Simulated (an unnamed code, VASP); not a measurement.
**Sc (hcp): VASP beside the unnamed code**

Wanted: the spread between two codes on one cell, functional and k mesh. The cell is taken from a series of runs on this material, whose earlier steps may have relaxed, scaled, displaced or heated it; both programs get it as it stands.

Main program and level: unnamed code; plane waves, with VASP 6.6.1 beside it; r2SCANh with an exact-exchange share of 0.1.

**1. Set-up**

It takes space group P6_3/mmc (No. 194, hexagonal). The conventional cell has a = 3.328 Å, b = 3.328 Å, c = 5.193 Å, α = 90.00°, β = 90.00°, γ = 120.00°. Nearest to Sc lie 12 Sc at 3.23 to 3.33 Å.

**2. The unnamed code: single point, r2SCANh with an exact-exchange share of 0.1**

The unnamed code runs on its default PAW (the set named soft_2) files.

A single point takes one fixed geometry, so differences don't come from the geometry; what else differs is listed under the comparison.

Input file input.yaml:

```yaml
crystal:
  lattice:
    - [3.328351997, 0.0, 0.0]
    - [-1.6641759985, 2.8824373821, 0.0]
    - [0.0, 0.0, 5.1931018232]
  atoms:
    - { symbol: Sc, position: [0.3333333333, 0.6666666667, 0.25] }
    - { symbol: Sc, position: [0.6666666667, 0.3333333333, 0.75] }
basis:
  ecutwfc: 500
  xc_grid: 2
hamiltonian:
  xc: r2scanh
kpoints:
  mp_grid: { grid: [8, 8, 5] }
scf:
  occupations: { method: fermi_dirac, width: 0.05 }
  max_iter: 150
output:
  forces: true
  stress: true
checkpoint:
  write: "../Sc.r2scanh.run"
  compress: false
  write_wavefunctions: false
  write_every: 100000
```

Started as:

```bash
$ dft run input.yaml --threads 8 --pin off --max-ram 13189MiB --backend cpu --events-out ev --progress --plain --runs-dir out
```

Numbers of over 12 decimals in the logs are rounded to 6 here.

Log:

```text
Warning: output.stress: scf.convergence.dr2_threshold = 1e-7 eV (the SCF's general default) is looser than the 2e-10 eV advised for a printed stress (1e-10 eV for each atom of the cell: 2). What an SCF threshold leaves in a stress goes as its square root, and in the free energy as the threshold itself, and one threshold admits the most on a small cell: [figures from the program's tests cut] Set scf.convergence.dr2_threshold to 2e-10 eV or tighter. The threshold is an SCF's pass mark: one that does not reach it within its budget of iterations ends unconverged, or closes short of it on a stop that the run arms, and scf.convergence.dr2_threshold's page says what that costs each kind of run
Warning: output.stress: scf.exx.energy_threshold = 1e-6 eV is looser than the 2e-8 eV advised for a stress under a hybrid functional (1e-8 eV for each atom of the cell: 2). Every SCF of the exchange loop can meet its threshold on dr2 while the loop round them stops early: no threshold on dr2 bounds what that leaves in the stress. Set scf.exx.energy_threshold to 2e-8 eV or tighter. The threshold is the loop's pass mark: a loop that does not reach it within its budget of cycles ends unconverged, and scf.exx.energy_threshold's page has the law
Engine: dft, aarch64-unknown-linux-gnu
Pseudopotentials: kind: paw
Pseudopotential: Sc, paw, valence charge 11, recommended cutoff 500 eV (meta_gga), Sc.paw
Functional definition: r2SCANh
  parameter a = 0.1
  parameter k0 = 0.174
  parameter k1 = 0.065
  parameter a1 = 4.9479
  exchange = (1 - a)*r2scan_x(k0 = k0, k1 = k1, a1 = a1) + a*exact_x
  correlation = r2scan_c
Crystal: 2 atoms, lattice volume = 49.821 Å³
Basis set: ecut = 500 eV, 1243 PW (Γ), exchange–correlation on 50×50×80 points (8 copies of the dense FFT grid, shifted against one another)
Bands: 15, of which v1, the nominal top of the filled ones, is band 11 counted from 1 (10 counted from 0)
Symmetry: 24 space group operations
Space group: P63/mmc (ITA 194), of the structure as read, at distance tolerance 3.7e-5 Å
k-points: 30 of 320
Non-local potential: Sc, projectors of the file, l = 0: 3, l = 1: 2, l = 2: 3, l = 3: 1
PAW form: soft (Blöchl's): semilocal exchange-correlation on the pseudo side does not see the compensation charge
PAW frozen core: Sc, regenerated for the run's functional, and the local potential with it (the file was generated under x = pbe(κ = 0.804, μ = 0.219515), c = pbe(β = 0.066725))
PAW one-centre angular grid: Sc, 590 points (default); XC on 160 Gauss nodes
Initial density: superposition of atomic densities (neutral atoms: chi_scale 0, normalization atom), corrected by the library's trained network
Initial wavefunctions: pseudopotential atomic-orbital guess
Functional: x = r2scan, c = r2scan; τ floored in thin density (d = 2e-4 eV/Å³), warm-up for x = 0.9 r2scan + 0.1 exact, c = r2scan; τ floored in thin density (d = 2e-4 eV/Å³)
SCF iter   1: F=—  HF=-4281.128937 eV  |F-HF|=—  |Δ(HF+E_count)|=         —  Δρ=1.09e-2  dr2=6.23e-2  dr2_τ=4.88e-3  ethr=1.77e-3  ⟨swp⟩=5.1  Hψ=1873  notcnv=0
preconditioner: auto → none  [metal: Δε(μ)=0.036 eV  Ē_g=2.784 eV  σ=0.050 eV  W_gap=0.18  n_scr=8 (ndim 8)  ℏωp=12.9 eV  f_vac=0.000  D(μ)=4.52/eV (n_scr^D=54)  sad-step TF]
SCF iter   2: F=—  HF=-4281.157721 eV  |F-HF|=—  |Δ(HF+E_count)|=   2.88e-2  Δρ=5.38e-3  dr2=1.70e-2  dr2_τ=2.69e-4  ethr=2.83e-4  ⟨swp⟩=3.3  Hψ=1143  notcnv=0
iter 3 solved again at ethr=2.65e-6 eV; its pass at ethr=7.71e-5 eV (dr2=5.82e-4 eV) is discarded
SCF iter   3: F=—  HF=-4281.155254 eV  |F-HF|=—  |Δ(HF+E_count)|=   2.47e-3  Δρ=1.19e-3  dr2=5.96e-4  dr2_τ=7.45e-5  ethr=2.65e-6  ⟨swp⟩=2.7  Hψ=2210  notcnv=0
SCF iter   4: F=—  HF=-4281.155170 eV  |F-HF|=—  |Δ(HF+E_count)|=   8.41e-5  Δρ=2.44e-4  dr2=1.95e-5  dr2_τ=1.88e-6  ethr=2.65e-6  ⟨swp⟩=3.9  Hψ=1250  notcnv=0
SCF iter   5: F=—  HF=-4281.155189 eV  |F-HF|=—  |Δ(HF+E_count)|=   1.87e-5  Δρ=1.04e-4  dr2=4.17e-6  dr2_τ=2.34e-7  ethr=8.86e-8  ⟨swp⟩=3.4  Hψ=938  notcnv=0
SCF iter   6: F=—  HF=-4281.155190 eV  |F-HF|=—  |Δ(HF+E_count)|=   1.51e-6  Δρ=3.02e-6  dr2=3.54e-9  dr2_τ=1.89e-9  ethr=1.89e-8  ⟨swp⟩=3.8  Hψ=1000  notcnv=0
SCF iter   7: F=-4281.155190 eV  HF=-4281.155190 eV  |F-HF|=2.38e-10  |Δ(HF+E_count)|=   3.91e-8  Δρ=1.21e-6  dr2=4.56e-10  dr2_τ=7.49e-11  ethr=1.61e-11  ⟨swp⟩=6.5  Hψ=1643  notcnv=0
SCF 1 converged in 7 iterations: F = -4281.155190 eV  dr2 = 4.56e-10
  greatest PAW one-centre occupation: 0.998 electrons in one spin orbital (limit 2), on the Sc atom at site 1 (counted from 0), in its partial waves of l = 0
Initial density: handed on by an earlier stage of this run
Initial wavefunctions: those handed on with the density
Functional: x = 0.9 r2scan + 0.1 exact, c = r2scan; τ floored in thin density (d = 2e-4 eV/Å³)
Frozen-core exchange: fock
iter 1 solved again at ethr=4.15e-5 eV; its pass at ethr=1.00e-1 eV (dr2=9.14e-3 eV) is discarded
SCF iter   1: F=—  HF=-4280.453826 eV  |F-HF|=—  |Δ(HF+E_count)|=         —  Δρ=5.70e-3  dr2=2.34e-2  dr2_τ=4.37e-4  ethr=4.15e-5  ⟨swp⟩=4.5  Hψ=1973  notcnv=0
eigensolver tolerance schedule calibrated: the retry pair's looser diagonalisation under-reported the residual by θ = 0.58 (0.17/decade); ethr = c·dr2/N_el runs at the constant in force after the calibration composes with the one it found (an armed cap, an earlier calibration), c = 3.4e-2
preconditioner: auto → none  [metal: Δε(μ)=0.048 eV  Ē_g=3.307 eV  σ=0.050 eV  W_gap=0.24  n_scr=8 (ndim 8)  ℏωp=12.9 eV  f_vac=0.000  D(μ)=3.15/eV (n_scr^D=34)]
SCF iter   2: F=—  HF=-4280.449881 eV  |F-HF|=—  |Δ(HF+E_count)|=   3.94e-3  Δρ=1.32e-3  dr2=1.03e-3  dr2_τ=2.73e-4  ethr=3.35e-5  ⟨swp⟩=3.9  Hψ=1451  notcnv=0
SCF iter   3: F=—  HF=-4280.450216 eV  |F-HF|=—  |Δ(HF+E_count)|=   3.36e-4  Δρ=5.89e-4  dr2=2.31e-4  dr2_τ=8.31e-6  ethr=1.04e-6  ⟨swp⟩=3.0  Hψ=1061  notcnv=0
SCF iter   4: F=—  HF=-4280.450485 eV  |F-HF|=—  |Δ(HF+E_count)|=   2.69e-4  Δρ=4.59e-5  dr2=1.38e-5  dr2_τ=2.58e-8  ethr=1.68e-7  ⟨swp⟩=4.0  Hψ=1216  notcnv=0
SCF iter   5: F=-4280.450520 eV  HF=-4280.450520 eV  |F-HF|=2.10e-8  |Δ(HF+E_count)|=   3.44e-5  Δρ=1.72e-5  dr2=1.75e-6  dr2_τ=5.68e-9  ethr=1.13e-9  ⟨swp⟩=5.2  Hψ=1646  notcnv=0
SCF 2 stopped early in 5 iterations: F = -4280.450520 eV  dr2 = 1.75e-6
hybrid outer 1: dexx = +7.298e-3 eV, tail = 5.17e-6 eV
Frozen-core exchange: fock
SCF iter   1: F=—  HF=-4280.450538 eV  |F-HF|=—  |Δ(HF+E_count)|=         —  Δρ=1.47e-5  dr2=5.81e-7  dr2_τ=2.62e-8  ethr=1.18e-7  ⟨swp⟩=4.6  Hψ=1004  notcnv=0
preconditioner: auto → none  [metal: Δε(μ)=0.090 eV  Ē_g=3.264 eV  σ=0.050 eV  W_gap=0.42  n_scr=8 (ndim 8)  ℏωp=12.9 eV  f_vac=0.000  D(μ)=2.53/eV (n_scr^D=22)]
SCF iter   2: F=—  HF=-4280.450539 eV  |F-HF|=—  |Δ(HF+E_count)|=   1.52e-6  Δρ=7.91e-6  dr2=1.80e-7  dr2_τ=6.75e-9  ethr=2.04e-10  ⟨swp⟩=4.3  Hψ=1377  notcnv=0
SCF iter   3: F=-4280.450540 eV  HF=-4280.450540 eV  |F-HF|=5.36e-10  |Δ(HF+E_count)|=   6.29e-7  Δρ=2.56e-6  dr2=4.57e-9  dr2_τ=4.46e-10  ethr=6.87e-11  ⟨swp⟩=4.6  Hψ=1363  notcnv=0  defer=2
SCF 3 converged in 3 iterations: F = -4280.450540 eV  dr2 = 4.57e-9
  Residual-converged pass: ⟨swp⟩=3.0  Hψ=900  notcnv=0  max |occ|·‖R‖ = 2.4e-6 eV (tolerance 2.4e-6 eV)  dr2=4.59e-9  dr2_τ=4.37e-10  dr2_onsite=3.00e-10  max |Δocc| = 6.1e-11
hybrid outer 2: dexx = +4.471e-6 eV, tail = 1.08e-8 eV, Δε = 2.97e-3 eV (about 1.41e-4 eV left of the loop's levels)
hybrid SCF converged: 2 outer / 8 inner (+7 warm-up), last move |dexx| = 4.47e-6 eV, tail = 1.08e-8 eV
Stability not checked: this state was not tested for a lower state beside it, because the functional holds exact exchange (a hybrid, or Hartree-Fock), whose exchange loop this test does not read (fock_operator; see scf.lower_state_search)
Free energy (F): -4280.450540 eV
Frozen-core exchange: fock
Harris-Foulkes:  -4280.450540 eV  (|F-HF|=5.36e-10)
Internal energy: -4280.429882 eV  (E = F + TS)
E sigma→0 (E₀):  -4280.440211 eV
Entropy (-TS):   -0.020658 eV (-10.329 meV/atom)
Fermi energy:    9.194087 eV
--- Per-component energies (eV) ---
  E_band       = -384.652717
  E_kinetic    = 519.121242
  E_local      = -1681.421336  (includes V_loc(G=0)·N_el)
  E_nonlocal   = 161.389169
  E_hartree    = 569.627685
  E_xc         = -181.820070
  E_vxc        = -255.151236  (∫ρ·V_xc dr)
  E_exx        = -29.962618  (= α·E_x^exact, valence–valence)
  E_paw        = -1914.286479  (= ΣΔE_a)
  E_vpaw       = -223.909532  (= ΣTr[D̂ρ^β])
  E_aug_tail   = 0.000010  (compensation charges beyond the density's cutoff)
  E_vtau       = 15.989314  (kinetic-family band-sum trace: ∫τ·v_τ [+ j·A + Jᵃ·Aᵃ] dr)
  E_ewald      = -1722.538260
  E_core_change = -0.539224  (= ΣΔE_core)
  E_smearing   = -0.020658  (= −TS)
  E_closure    = -0.000000  (closes the sum)
  Σ components = -4280.450540   (vs F -4280.450540, Δ=0.00e0)
--- Forces (eV/Å), atoms counted from 1 ---
  atom   1  Sc     0.00000000    -0.00000000     0.00000000
  atom   2  Sc     0.00000000     0.00000000     0.00000000
  max |Σ_I F_I| component: 1.85e-17 eV/Å
--- Stress (GPa, compression-positive) ---
        0.454174       0.000000       0.000000
        0.000000       0.454174       0.000000
        0.000000       0.000000       0.790036
  P = ⅓ Tr σ = 0.5661 GPa (5.661 kbar)
--- Band table (eV; the first three rows and the last of 30) ---
  k-point 0: bands = [... 7 lower, -20.9636, 3.1579, 7.2718, 9.6442, 11.3805, 11.3805]
  k-point 1: bands = [... 7 lower, -20.9989, 3.4503, 6.7118, 9.7988, 11.2735, 11.2735]
  k-point 2: bands = [... 7 lower, -21.0150, 4.2802, 5.4873, 10.2786, 10.9197, 11.2361]
  k-point 29: bands = [... 7 lower, -21.0376, 8.2376, 8.2657, 8.9640, 9.2801, 9.7687]
  guard bands above this table: 2 of the run's 15 bands. The solve was not asked for them (output.publish_guard_bands: true or output.eigenvalues: true publishes all)
```

It took 37 s on 8 threads of Arm Neoverse N1, shared host.

The run ends at a pressure of 0.57 GPa.

**3. VASP: single point, r2SCANh with an exact-exchange share of 0.1**

The same cell, functional, mesh and smearing now go to VASP, with its own data sets.

Lines of VASP's logs that name or quote its potential files are left out.

The run reads the wave functions of an earlier VASP run, which isn't shown here.

Input file INCAR:

```
SYSTEM = Sc
PREC = Accurate
ENCUT = 400
EDIFF = 1E-06
NELM = 100
ISMEAR = -1
SIGMA = 0.05
LREAL = .FALSE.
ALGO = Normal
LHFCALC = .TRUE.
AEXX = 0.1
METAGGA = R2SCAN
LASPH = .TRUE.
NBANDS = 17
PRECFOCK = Fast
LORBIT = 11
LWAVE = .FALSE.
LCHARG = .FALSE.
KPAR = 8
ISIF = 2
```

Input file POSCAR:

```
Sc
1.0
    3.3283519970      0.0000000000      0.0000000000
   -1.6641759985      2.8824373821      0.0000000000
    0.0000000000      0.0000000000      5.1931018232
Sc
2
Direct
    0.3333333333      0.6666666667      0.2500000000
    0.6666666667      0.3333333333      0.7500000000
```

Input file KPOINTS:

```
Automatic mesh
0
Gamma
8 8 5
0 0 0
```

PAW data sets: Sc_sv (PBE family, release 64).

Started as:

```bash
$ mpirun -np 8 vasp_std
```

Log:

```text
[banner, memory and clock lines left out]
running    8 mpi-ranks, on    1 nodes
 distrk:  each k-point on    1 cores,    8 groups
 distr:  one band on    1 cores,    1 groups

 POSCAR found type information on POSCAR Sc
 POSCAR found :  1 types and       2 ions
|                                                                             |
|           W    W    AA    RRRRR   N    N  II  N    N   GGGG   !!!           |
|           W    W   A  A   R    R  NN   N  II  NN   N  G    G  !!!           |
|           W    W  A    A  R    R  N N  N  II  N N  N  G       !!!           |
|           W WW W  AAAAAA  RRRRR   N  N N  II  N  N N  G  GGG   !            |
|           WW  WW  A    A  R   R   N   NN  II  N   NN  G    G                |
|           W    W  A    A  R    R  N    N  II  N    N   GGGG   !!!           |
|                                                                             |
|     For optimal performance we recommend to set                             |
|       NCORE = 2 up to number-of-cores-per-socket                            |
|     NCORE specifies how many cores store one orbital (NPAR=cpu/NCORE).      |
|     This setting can greatly improve the performance of VASP for DFT.       |
|     The default, NCORE=1 might be grossly inefficient on modern             |
|     multi-core architectures or massively parallel machines. Do your        |
|     Unfortunately you need to use the default for GW and RPA                |
|     calculations (for HF NCORE is supported but not extensively tested      |
|     yet).                                                                   |
|                                                                             |

|                                                                             |
|               ----> ADVICE to this user running VASP <----                  |
|                                                                             |
|     You enforced a specific xc type in the INCAR file but a different       |
|     [... a line on the potential file left out ...]
|     I HOPE YOU KNOW WHAT YOU ARE DOING!                                     |
|                                                                             |

 LDA part: xc-table for (None), standard interpolation
 found WAVECAR, reading the header
 POSCAR, INCAR and KPOINTS ok, starting setup
 FFT: planning ... GRIDC
 FFT: planning ... GRID_SOFT
 FFT: planning ... GRID
 reading WAVECAR
 the WAVECAR file was read successfully
 initial charge from wavefunction
 entering main loop
       N       E                     dE             d eps       ncg     rms          rms(c)
DAV:   1    -0.233049091466E+02   -0.23305E+02   -0.13131E+00  1279   0.116E+01    0.147E+00
DAV:   2    -0.232991578099E+02    0.57513E-02   -0.39937E-02  1309   0.288E+00    0.692E-01
DAV:   3    -0.232928208178E+02    0.63370E-02   -0.18051E-02  1323   0.164E+00    0.281E-01
DAV:   4    -0.232921921076E+02    0.62871E-03   -0.33065E-03  1374   0.688E-01    0.143E-01
DAV:   5    -0.232921528111E+02    0.39296E-04   -0.40513E-04  1670   0.228E-01    0.846E-02
DAV:   6    -0.232921552084E+02   -0.23973E-05   -0.57222E-05  1695   0.707E-02    0.514E-02
DAV:   7    -0.232921625680E+02   -0.73596E-05   -0.13522E-05  1732   0.377E-02    0.311E-02
DAV:   8    -0.232921692905E+02   -0.67225E-05   -0.34928E-06  1010   0.226E-02    0.192E-02
DAV:   9    -0.232921741396E+02   -0.48492E-05   -0.31872E-06  1290   0.203E-02    0.113E-02
DAV:  10    -0.232921771651E+02   -0.30255E-05   -0.64222E-07   738   0.101E-02    0.696E-03
DAV:  11    -0.232921790046E+02   -0.18395E-05   -0.49937E-07   714   0.106E-02    0.430E-03
DAV:  12    -0.232921800692E+02   -0.10646E-05   -0.41336E-07   714   0.102E-02    0.261E-03
DAV:  13    -0.232921806944E+02   -0.62517E-06   -0.26539E-07   690   0.867E-03
   1 F= -.23292181E+02 E0= -.23283168E+02  d E =-.180259E-01
```

OUTCAR, selected parts (step 3):

```text
ion  position               nearest neighbor table
   1  0.333  0.667  0.250-   2 3.23   2 3.23   2 3.23   2 3.23   2 3.23   2 3.23
   2  0.667  0.333  0.750-   1 3.23   1 3.23   1 3.23   1 3.23   1 3.23   1 3.23

  LATTYP: Found a hexagonal cell.
 ALAT       =     3.3283519970
 C/A-ratio  =     1.5602622042

 Subroutine GETGRP returns: Found 24 space group operations
 (whereof 12 operations were pure point group operations)

The static configuration has the point symmetry D_3d.
 The point group associated with its full space group is D_6h.

 Found     30 irreducible k-points:

   k-points           NKPTS =     30   k-points in BZ     NKDIM =    320   number of bands    NBANDS=     17

   dimension x,y,z NGX =    24 NGY =   24 NGZ =   36
   dimension x,y,z NGXF=    48 NGYF=   48 NGZF=   72

   ENCUT  =  400.0 eV  29.40 Ry    5.42 a.u.   5.43  5.43  8.47*2*pi/ulx,y,z

   NELECT =      22.0000    total number of electrons

 k-points in reciprocal lattice and weights: Automatic mesh
   0.00000000  0.00000000  0.00000000       0.003
   0.12500000 -0.00000000  0.00000000       0.019
   0.25000000 -0.00000000  0.00000000       0.019
   0.37500000 -0.00000000  0.00000000       0.019
   0.50000000 -0.00000000  0.00000000       0.009
   0.12500000  0.12500000  0.00000000       0.019
   0.25000000  0.12500000  0.00000000       0.038
   0.37500000  0.12500000  0.00000000       0.038
   0.25000000  0.25000000  0.00000000       0.019
[...]
0.25000000  0.25000000  0.40000000       0.038
   0.37500000  0.25000000  0.40000000       0.038

  exchange ACFDT corr.  =         0.00000000  see jH, gK, PRB 81, 115126

 average (electrostatic) potential at core
       1 -48.9208       2 -48.9208

 E-fermi :   3.6957

 k-point     1 :       0.0000    0.0000    0.0000
  band No.  band energies     occupation
    ...
      6     -26.4737      2.00000
      7     -26.4736      2.00000
      8     -26.4442      2.00000
      9      -2.3614      2.00000
     10       1.7550      2.00000
     11       4.1452      0.00025
     12       5.8863      0.00000
     13       5.8864      0.00000
     14       6.1734      0.00000
     15       6.3794      0.00000
    ...

 k-point     2 :       0.1250   -0.0000    0.0000
  band No.  band energies     occupation
    ...
      6     -26.5147      2.00000
      7     -26.4784      2.00000
      8     -26.4537      2.00000
      9      -1.9942      2.00000
     10       2.0497      2.00000
     11       3.8868      0.04282
     12       5.3382      0.00000
     13       6.1330      0.00000
     14       6.1424      0.00000
     15       6.4259      0.00000
    ...

 k-point     3 :       0.2500   -0.0000    0.0000
  band No.  band energies     occupation
    ...
      7     -26.4916      2.00000
      8     -26.4823      2.00000
      9      -0.9675      2.00000
     10       2.6845      2.00000
     11       3.2754      1.99955
     12       4.4548      0.00000
     13       5.7371      0.00000
     14       5.9492      0.00000
     15       6.0681      0.00000
     16       6.8538      0.00000
    ...

  Total        0.1661476      0.1661476      0.2869761      0.0000000      0.0000000      0.0000000
  in kB        5.3430445      5.3430445      9.2286951      0.0000000      0.0000000      0.0000000
  external PRESSURE =       6.6382613 kB  Pullay stress =       0.0000000 kB

  energy-cutoff  :      400.00
  volume of cell :       49.82
      direct lattice vectors                 reciprocal lattice vectors
     3.328351997  0.000000000  0.000000000     0.300448991  0.173464306  0.000000000
    -1.664175998  2.882437382  0.000000000     0.000000000  0.346928612  0.000000000
     0.000000000  0.000000000  5.193101823     0.000000000  0.000000000  0.192563141

 POSITION                                       TOTAL-FORCE (eV/Angst)
 -----------------------------------------------------------------------------------
     -0.00000      1.92162      1.29828        -0.000000      0.000000     -0.000000
      1.66418      0.96081      3.89483         0.000000     -0.000000      0.000000
 -----------------------------------------------------------------------------------
    total drift:                                0.000000     -0.000000      0.000000

  FREE ENERGIE OF THE ION-ELECTRON SYSTEM (eV)
  ---------------------------------------------------
  free  energy   TOTEN  =       -23.2921806944 eV

  energy  without entropy=      -23.2741548210  energy(sigma->0) =      -23.28316776

 total charge
# of ion       s       p       d       tot
------------------------------------------
    1        2.264   6.126   0.908   9.298
    2        2.264   6.126   0.908   9.298
--------------------------------------------------
tot          4.527  12.251   1.817  18.595

[... 3 further parts left out ...]
```

The run ends at a pressure of 0.66 GPa.

**4. Differences**

Known differences besides the potentials themselves: exact exchange at q = 0 is treated differently, which shows on coarse meshes; VASP keeps PBE cores, the unnamed code makes them for the functional; the cutoff is 500 eV in the unnamed code and 400 eV in VASP; VASP takes a coarser grid for exact exchange (PRECFOCK = Fast). Total energies have different zeros and are not compared.

Compared:

| quantity | unnamed code | VASP | difference |
| --- | --- | --- | --- |
| pressure (GPa) | 0.57 | 0.66 | -0.10 |

**5. Results**

| Quantity | Value |
| --- | --- |
| difference in pressure (single point, r2SCANh with an exact-exchange share of 0.1) | -0.098 GPa |

What this shows: The difference in pressure is -0.098 GPa (single point, r2SCANh with an exact-exchange share of 0.1), within the 1 GPa picked in this series as the mark of a large difference. Such differences can come from data sets, numerical settings and the points named under the comparisons, not from the functional's error against experiment.

[Lines on the potential files, build, host, timing and source positions are cut from VASP's logs without a mark.]

[Logs are printed without paths, hosts, clocks, repeated set-up lines and the standing remarks that a program may print on its own settings, such as how far it seeks lower states.]

[Hosts, paths, dates, database ids (printed as entryN), source tags and the programs' standing remarks are cut or masked in the printed files.]

[VASP runs that did not converge can be left out without a line of their own.]
